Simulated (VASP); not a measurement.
Write the native input for VASP 6.6.1 that does the following.

| Property | Result |
| --- | --- |
| Task | single point |
| Functional | LDA |
| Potentials or basis | VASP PAW LDA potentials, release 64 (Mg, Rh_pv) |
| Cutoff | 520 eV |
| k mesh | 14 × 14 × 14 |
| Occupations | gaussian, width 0.15 eV |
| Spin | no spin polarisation |
| Dipole correction | no |
| Further INCAR settings | ALGO = Fast; EDIFF = 1e-06; NBANDS = 16 |

The structure of MgRh lies in POSCAR:

```
MgRh
1.0
    3.0471359554      0.0000000000      0.0000000000
    0.0000000000      3.0471359554      0.0000000000
    0.0000000000      0.0000000000      3.0471359554
Mg Rh
1 1
Direct
   -0.0367558263      0.0000000000     -0.0091889566
    0.5086812697      0.5000000000      0.5021703174
```

The cell isn't the ideal one: mode 4 frozen in at -0.112 Å and mode 6 at -0.028 Å (largest displacements).

These files were run (other wordings do the same):

INCAR

```
  ALGO = Fast
  EDIFF = 1E-6
  ENCUT = 520
  GGA = CA
  ISIF = 2
  ISMEAR = 0
  LASPH = True
  LCHARG = False
  LREAL = False
  LWAVE = False
  NBANDS = 16
  NELM = 100
  PREC = Accurate
  SIGMA = 0.15
```

KPOINTS

```
k-points
0
Gamma
  14 14 14
```

Potentials or basis: VASP PAW LDA potentials, release 64 (Mg, Rh_pv).

Launch:

```bash
$ cat potpaw_LDA.64/Mg/POTCAR potpaw_LDA.64/Rh_pv/POTCAR > POTCAR
$ mpirun -np 1 vasp_std > vasp.out
```

Results of the run:

```json
{
  "Pressure": "0.7 GPa",
  "Largest force": "0.896 eV/Å",
  "Band gap on the k mesh": "none (metal or under the smearing width)"
}
```

It took 99 s on 1 thread of Intel(R) Xeon(R) 6975P-C (Granite Rapids), with other jobs on the host, peak memory 0.44 GiB.
